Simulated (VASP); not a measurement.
# CrTe2 (P-3m1) in VASP: single point with PBEsol+D4

Aim: the single point of CrTe2 with PBEsol+D4.

Program: VASP 6.6.1. These are calculated values, not measurements. Logs are shortened: lines on timing, memory, paths and dates and some standing lists are left out, and cuts for length are marked.

**1. The cell of the first run**

The structure is trigonal, space group P-3m1 (No. 164). Conventional cell: a = 3.863 Å, b = 3.863 Å, c = 6.200 Å, α = 90.00°, β = 90.00°, γ = 120.00°. Within 3.6 Å of Cr (site symmetry -3m) lie 6 Te at 2.71 Å. Te (site symmetry 3m) has 3 Cr at 2.71 Å within 3.6 Å.

**2. Single point, PBEsol+D4, collinear spin, ferromagnetic start**

The input, INCAR:

```
PREC = Accurate ; ENCUT = 500
EDIFF = 1E-6 ; ISMEAR = 0
SIGMA = 0.1 ; LREAL = F
LASPH = T ; NELM = 200
ALGO = Normal ; ISIF = 2
LWAVE = F ; LCHARG = F
ISPIN = 2 ; MAGMOM = 2 0 0
LORBIT = 11 ; LMAXMIX = 4
GGA = PS ; IVDW = 13
NBANDS = 23 ; GGA_COMPAT = F
```

The input, KPOINTS:

```
regular mesh
0
Gamma
  6 6 4
```

The input, POSCAR:

```
CrTe2
1.0
    3.8632595900      0.0000000000      0.0000000000
   -1.9316297950      3.3456809460      0.0000000000
    0.0000000000      0.0000000000      6.1995532120
Cr Te
1 2
Direct
    0.0000000000      0.0000000000      0.5000000000
    0.3333333300      0.6666666700      0.2521245300
    0.6666666700      0.3333333300      0.7478754700
```

Potentials or basis: VASP PAW PBE potentials, release 64 (Cr_pv, Te).

Started as:

```
cat potpaw_PBE.64/Cr_pv/POTCAR potpaw_PBE.64/Te/POTCAR > POTCAR
mpirun -np 1 vasp_std > vasp.out
```

OUTCAR:

```text
PREC = Accurate
   ENCUT = 500
   EDIFF = 1E-6
   ISMEAR = 0
   LREAL = F
   LASPH = T
   NELM = 200
   ISIF = 2
   ISPIN = 2
   LORBIT = 11
   GGA = PS
   IVDW = 13

 ion  position               nearest neighbor table
   1  0.000  0.000  0.500-   2 2.71   3 2.71   2 2.71   3 2.71   3 2.71   2 2.71
   2  0.333  0.667  0.252-   1 2.71   1 2.71   1 2.71
   3  0.667  0.333  0.748-   1 2.71   1 2.71   1 2.71

  LATTYP: Found a hexagonal cell.
 ALAT       =     3.8632595900
 C/A-ratio  =     1.6047467346

  Lattice vectors:

 A1 = (   3.8632595900,   0.0000000000,   0.0000000000)
 A2 = (  -1.9316297950,   3.3456809460,   0.0000000000)
 A3 = (   0.0000000000,   0.0000000000,   6.1995532120)

Analysis of symmetry for initial positions (statically):
=====================================================================
 Subroutine PRICEL returns:
 Original cell was already a primitive cell.

 Routine SETGRP: Setting up the symmetry group for a
 hexagonal supercell.

 Subroutine GETGRP returns: Found 12 space group operations
 (whereof 12 operations were pure point group operations)
 out of a pool of 24 trial point group operations.

The static configuration has the point symmetry D_3d.

Analysis of symmetry for dynamics (positions and initial velocities):
=====================================================================
 Subroutine PRICEL returns:
 Original cell was already a primitive cell.

 Routine SETGRP: Setting up the symmetry group for a
 hexagonal supercell.

 Subroutine GETGRP returns: Found 12 space group operations
 (whereof 12 operations were pure point group operations)
 out of a pool of 24 trial point group operations.

The dynamic configuration has the point symmetry D_3d.

Analysis of structural, dynamic, and magnetic symmetry:
=====================================================================
 Subroutine PRICEL returns:
 Original cell was already a primitive cell.

 Routine SETGRP: Setting up the symmetry group for a
 hexagonal supercell.

 Subroutine GETGRP returns: Found 12 space group operations
 (whereof 12 operations were pure point group operations)
 out of a pool of 24 trial point group operations.

The overall configuration has the point symmetry D_3d.

 Subroutine INISYM returns: Found 12 space group operations
 (whereof 12 operations are pure point group operations),
 and found     1 'primitive' translations

----------------------------------------------------------------------------------------

                                     Primitive cell

  volume of cell :      80.1307

  direct lattice vectors                    reciprocal lattice vectors
     3.863259590  0.000000000  0.000000000     0.258848772  0.149446408  0.000000000
    -1.931629795  3.345680946  0.000000000     0.000000000  0.298892816  0.000000000
     0.000000000  0.000000000  6.199553212     0.000000000  0.000000000  0.161301946

  length of vectors
     3.863259590  3.863259590  6.199553212     0.298892816  0.298892816  0.161301946

  position of ions in fractional coordinates (direct lattice)
     0.000000000  0.000000000  0.500000000
     0.333333330  0.666666670  0.252124530
     0.666666670  0.333333330  0.747875470

  ion indices of the primitive-cell ions
   primitive index   ion index
                 1           1
                 2           2
                 3           3

----------------------------------------------------------------------------------------

 KPOINTS: regular mesh

Automatic generation of k-mesh.
 Grid dimensions read from file:
 generate k-points for:    6    6    4

 Generating k-lattice:

  Cartesian coordinates                     Fractional coordinates (reciprocal lattice)
     0.043141462  0.024907735  0.000000000     0.166666667 -0.000000000  0.000000000
     0.000000000  0.049815469  0.000000000     0.000000000  0.166666667  0.000000000
     0.000000000  0.000000000  0.040325487     0.000000000  0.000000000  0.250000000

  Length of vectors
     0.049815469  0.049815469  0.040325487

  Shift w.r.t. Gamma in fractional coordinates (k-lattice)
     0.000000000  0.000000000  0.000000000

 Subroutine IBZKPT returns following result:
 ===========================================

 Found     24 irreducible k-points:

 Following reciprocal coordinates:
            Coordinates               Weight
  0.000000  0.000000  0.000000      1.000000
  0.166667  0.000000  0.000000      6.000000
  0.333333  0.000000  0.000000      6.000000
  0.500000  0.000000  0.000000      3.000000
  0.166667  0.166667  0.000000      6.000000
  0.333333  0.166667  0.000000     12.000000
[... 16 lines left out ...]
  0.333333  0.166667  0.500000     12.000000
  0.333333  0.333333  0.500000      2.000000
   k-points           NKPTS =     24   k-points in BZ     NKDIM =     24   number of bands    NBANDS=     23
   number of dos      NEDOS =    301   number of ions     NIONS =      3
   total plane-waves  NPLWV =  37632
   dimension x,y,z NGX =    28 NGY =   28 NGZ =   48
   dimension x,y,z NGXF=    56 NGYF=   56 NGZF=   96
   ions per type =               1   2
   NGX,Y,Z   is equivalent  to a cutoff of  12.05, 12.05, 12.87 a.u.
   NGXF,Y,Z  is equivalent  to a cutoff of  24.10, 24.10, 25.74 a.u.
 SYSTEM =  unknown system
   PREC   = accura    normal or accurate (medium, high low for compatibility)
   ISTART =      0    job   : 0-new  1-cont  2-samecut
   ICHARG =      2    charge: 1-file 2-atom 10-const
   ISPIN  =      2    spin polarized calculation?
   LNONCOLLINEAR =      F non collinear calculations
   LSORBIT =      F    spin-orbit coupling
   LASPH  =      T    aspherical Exc in radial PAW
   ENCUT  =  500.0 eV  36.75 Ry    6.06 a.u.   7.04  7.04 11.30*2*pi/ulx,y,z
   NELM   =    200;   NELMIN=  2; NELMDL= -5     # of ELM steps
   EDIFF  = 0.1E-05   stopping-criterion for ELM
   LREAL  =      F    real-space projection
   EDIFFG = 0.1E-04   stopping-criterion for IOM
   NSW    =      0    number of steps for IOM
   IBRION =     -1    ionic relax: 0-MD 1-quasi-New 2-CG
   NFREE  =      0    steps in history (QN), initial steepest desc. (CG)
   ISIF   =      2    stress and relaxation
   ISYM   =      2    0-nonsym 1-usesym 2-fastsym
   POTIM  = 0.5000    time-step for ionic-motion
   TEBEG  =    0.0;   TEEND  =   0.0 temperature during run
   PSTRESS=    0.0 pullay stress
   NELECT =      24.0000    total number of electrons
   NUPDOWN=      -1.0000    fix difference up-down
   EMIN   =  10.00;   EMAX   =-10.00  energy-range for DOS
   EFERMI =   0.00;   METHOD = LEGACY
   ISMEAR =     0;   SIGMA  =   0.10  broadening in eV -4-tet -1-fermi 0-gaus
   EFERMI_NEDOS =   21; number of points for ismear=-14 and -15
   IALGO  =     38    algorithm
   IMIX   =      4    mixing-type and parameters
     AMIX     =   0.40;   BMIX     =  1.00
     AMIX_MAG =   1.60;   BMIX_MAG =  1.00
  volume/ion in A,a.u.               =      26.71       180.25
  Fermi-wavevector in a.u.,A,eV,Ry     =   1.095332  2.069877 16.323610  1.199751
  Thomas-Fermi vector in A             =   2.231653
   LORBIT       =     11    0 simple, 1 ext, 2 COOP (PROOUT), +10 PAW based schemes
   GGA     = PS    functional components
   LHFCALC =     F    Hartree Fock is set to
   AEXX    =    0.0000 exact exchange contribution
   IVDW    =    13    specifies the selected vdW correction
   LEPSILON=     F    determine dielectric tensor
   LRPA    =     F    only Hartree local field effects (RPA)
 spin polarized calculation
 Gauss-broadening in eV      SIGMA  =   0.10
  energy-cutoff  :      500.00
  volume of cell :       80.13
 maximum number of plane-waves:      2048
   NGX = 15   NGY = 15   NGZ = 23

 number of electron      23.9999985 magnetization       2.4537145

 Free energy of the ion-electron system (eV)
  ---------------------------------------------------
  ext. energy  EPLUGINS =         0.00000000
  ---------------------------------------------------
  free energy    TOTEN  =       -17.67043708 eV

  energy without entropy =      -17.65791546  energy(sigma->0) =      -17.66417627

 E-fermi :   5.9514     XC(G=0):  -9.9228

 val. band max:        5.9485077127   @ k =   0.3333   0.0000   0.5000
 cond. band min:       5.9655776640   @ k =   0.3333   0.1667   0.0000
 fundamental gap:      0.0170699513
 Fermi energy:         5.9513797682

 spin component 1

 k-point     1 :       0.0000    0.0000    0.0000
  band No.  band energies     occupation
      1     -37.7066      1.00000
      2     -37.6907      1.00000
      3     -37.6907      1.00000
      4      -6.2717      1.00000
      5      -4.4248      1.00000
      6       1.0040      1.00000
[... 15 lines left out ...]
     22      15.0534      0.00000
     23      16.0453      0.00000

 k-point     2 :       0.1667    0.0000    0.0000
  band No.  band energies     occupation
      1     -37.7062      1.00000
      2     -37.6929      1.00000
      3     -37.6912      1.00000
      4      -5.9850      1.00000
      5      -4.3105      1.00000
      6       1.3469      1.00000
[... 15 lines left out ...]
     22      14.0985      0.00000
     23      14.4451      0.00000

 k-point     3 :       0.3333    0.0000    0.0000
  band No.  band energies     occupation
      1     -37.7053      1.00000
      2     -37.6971      1.00000
      3     -37.6922      1.00000
      4      -5.2337      1.00000
      5      -4.1258      1.00000
      6       1.9493      1.00000
[... 15 lines left out ...]
     22      15.3954      0.00000
     23      15.7187      0.00000
[... 495 lines left out ...]
 k-point    23 :       0.3333    0.1667    0.5000
  band No.  band energies     occupation
      1     -37.7048      1.00000
      2     -37.6981      1.00000
      3     -37.6938      1.00000
      4      -4.4599      1.00000
      5      -4.3244      1.00000
      6       1.3998      1.00000
[... 15 lines left out ...]
     22      14.1941      0.00000
     23      14.4994      0.00000

 k-point    24 :       0.3333    0.3333    0.5000
  band No.  band energies     occupation
      1     -37.7046      1.00000
      2     -37.6966      1.00000
      3     -37.6966      1.00000
      4      -4.2098      1.00000
      5      -4.2098      1.00000
      6       1.9313      1.00000
[... 15 lines left out ...]
     22      15.4907      0.00000
     23      15.8676      0.00000
 Fermi energy:         5.9513797682

 spin component 2

 k-point     1 :       0.0000    0.0000    0.0000
  band No.  band energies     occupation
      1     -34.9948      1.00000
      2     -34.9403      1.00000
      3     -34.9403      1.00000
      4      -6.3324      1.00000
      5      -4.5703      1.00000
      6       1.1586      1.00000
[... 15 lines left out ...]
     22      16.0734      0.00000
     23      16.3992      0.00000

 k-point     2 :       0.1667    0.0000    0.0000
  band No.  band energies     occupation
      1     -34.9943      1.00000
      2     -34.9430      1.00000
      3     -34.9409      1.00000
      4      -6.0542      1.00000
      5      -4.4526      1.00000
      6       1.4981      1.00000
[... 15 lines left out ...]
     22      14.8434      0.00000
     23      15.6177      0.00000

 k-point     3 :       0.3333    0.0000    0.0000
  band No.  band energies     occupation
      1     -34.9931      1.00000
      2     -34.9483      1.00000
      3     -34.9421      1.00000
      4      -5.3297      1.00000
      5      -4.2581      1.00000
      6       2.1973      1.00000
[... 15 lines left out ...]
     22      15.8174      0.00000
     23      16.0663      0.00000
[... 495 lines left out ...]
 k-point    23 :       0.3333    0.1667    0.5000
  band No.  band energies     occupation
      1     -34.9925      1.00000
      2     -34.9495      1.00000
      3     -34.9441      1.00000
      4      -4.5738      1.00000
      5      -4.4590      1.00000
      6       1.6101      1.00000
[... 15 lines left out ...]
     22      14.7994      0.00000
     23      16.0762      0.00000

 k-point    24 :       0.3333    0.3333    0.5000
  band No.  band energies     occupation
      1     -34.9922      1.00000
      2     -34.9477      1.00000
      3     -34.9477      1.00000
      4      -4.3417      1.00000
      5      -4.3417      1.00000
      6       2.0631      1.00000
[... 15 lines left out ...]
     22      16.0625      0.00000
     23      16.0628      0.00000

------------------------ aborting loop because EDIFF is reached ----------------------------------------

  DFT-D4 for vdW energy calculation

  Edisp (eV):   -0.86808

  FORCE on cell =-STRESS in cart. coord.  units (eV):
  Direction    XX          YY          ZZ          XY          YZ          ZX
  --------------------------------------------------------------------------------------
  -------------------------------------------------------------------------------------
  Total      -2.83524    -2.83524    -2.57589     0.00000    -0.00000    -0.00000
  in kB     -56.68943   -56.68943   -51.50372     0.00000    -0.00000    -0.00000
  external pressure =      -54.96 kB  Pullay stress =        0.00 kB

 VOLUME and BASIS-vectors are now :
 -----------------------------------------------------------------------------
  energy-cutoff  :      500.00
  volume of cell :       80.13
      direct lattice vectors                 reciprocal lattice vectors
     3.863259590  0.000000000  0.000000000     0.258848772  0.149446408  0.000000000
    -1.931629795  3.345680946  0.000000000     0.000000000  0.298892816  0.000000000
     0.000000000  0.000000000  6.199553212     0.000000000  0.000000000  0.161301946

 POSITION                                       TOTAL-FORCE (eV/Angst)
 -----------------------------------------------------------------------------------
      0.00000      0.00000      3.09978        -0.000000      0.000000      0.000000
     -0.00000      2.23045      1.56306         0.000000     -0.000000      0.171763
      1.93163      1.11523      4.63649        -0.000000      0.000000     -0.171763
 -----------------------------------------------------------------------------------
    total drift:                                0.000000     -0.000000      0.000000

  FREE ENERGIE OF THE ION-ELECTRON SYSTEM (eV)
  ---------------------------------------------------
  free  energy   TOTEN  =       -18.5385186110 eV

  energy  without entropy=      -18.5259969877  energy(sigma->0) =      -18.53225780

 total charge

# of ion       s       p       d       tot
------------------------------------------
    1        0.278   6.233   4.131  10.642
    2        1.386   1.937   0.038   3.361
    3        1.386   1.937   0.038   3.361
--------------------------------------------------
tot          3.051  10.107   4.206  17.364

 magnetization (x)

# of ion       s       p       d       tot
------------------------------------------
    1        0.040   0.024   2.700   2.763
    2       -0.005  -0.177   0.007  -0.175
    3       -0.005  -0.177   0.007  -0.175
--------------------------------------------------
tot          0.030  -0.330   2.713   2.413
```

Run time: 78 s. Hardware: 1 thread of Intel Xeon 8481C, shared host; peak memory 0.25 GiB.

Results:

| Property | Result |
| --- | --- |
| Free energy | -18.5385 eV |
| Pressure | -5.5 GPa |
| Largest force | 0.172 eV/Å |
| Net moment | 2.45 μB per cell |
| Site moments | Cr +2.76; Te -0.17 μB |
| Valence electrons inside the program's atomic spheres | Cr 10.64; Te 3.36 |
| Dispersion energy per atom | -0.289 eV |

Forces on the atoms (eV/Å):
```
Cr   0.000  0.000  0.000
Te   0.000  0.000  0.172
Te   0.000  0.000 -0.172
```

Stress tensor (GPa, compression positive):
```
-5.67  0.00  0.00
 0.00 -5.67  0.00
 0.00  0.00 -5.15
```

Levels at points of the mesh, in eV from the Fermi level:
Spin up:
| k point | band 9 | band 10 | band 11 | band 12 | band 13 | band 14 | band 15 | band 16 | band 17 | band 18 |
| --- | --- | --- | --- | --- | --- | --- | --- | --- | --- | --- |
| (0.00, 0.00, 0.00) | -1.12 | -1.12 | -0.85 | 1.07 | 1.07 | 1.43 | 2.50 | 2.50 | 4.81 | 5.90 |
| (0.50, 0.00, 0.00) | -2.37 | -2.21 | -1.31 | -0.91 | -0.77 | -0.58 | 1.42 | 2.66 | 4.77 | 5.57 |
| (0.00, 0.00, 0.50) | -1.77 | -1.13 | -1.13 | -0.20 | 0.80 | 0.80 | 2.88 | 2.88 | 5.23 | 6.29 |
| (0.50, 0.00, 0.50) | -2.33 | -1.17 | -0.88 | -0.77 | -0.63 | -0.56 | 1.91 | 2.32 | 4.42 | 4.84 |
Spin down:
```csv
k point,band 7,band 8,band 9,band 10,band 11,band 12,band 13,band 14,band 15,band 16
"(0.00, 0.00, 0.00)",-1.50,-1.50,0.96,0.96,1.26,1.31,1.31,1.59,3.40,3.40
"(0.50, 0.00, 0.00)",-3.32,-2.43,-1.80,-1.34,-1.34,1.04,1.95,2.04,2.79,3.65
"(0.00, 0.00, 0.50)",-1.89,-1.41,-1.41,0.67,0.67,1.30,1.30,1.98,3.78,3.78
"(0.50, 0.00, 0.50)",-4.28,-1.65,-1.64,-0.88,-0.60,0.93,1.92,2.07,3.01,3.62
```

Caveat: the cell stands under tension; an empty level that is flat over the whole mesh can mark a ghost state of the potentials, or a narrow d or f band; the PAW data sets were made with another functional, which shifts forces and pressure a little; spin-orbit coupling is left out, which moves the levels of the heavy elements; a cell with one magnetic atom can't hold antiferromagnetic order, which such compounds often take.
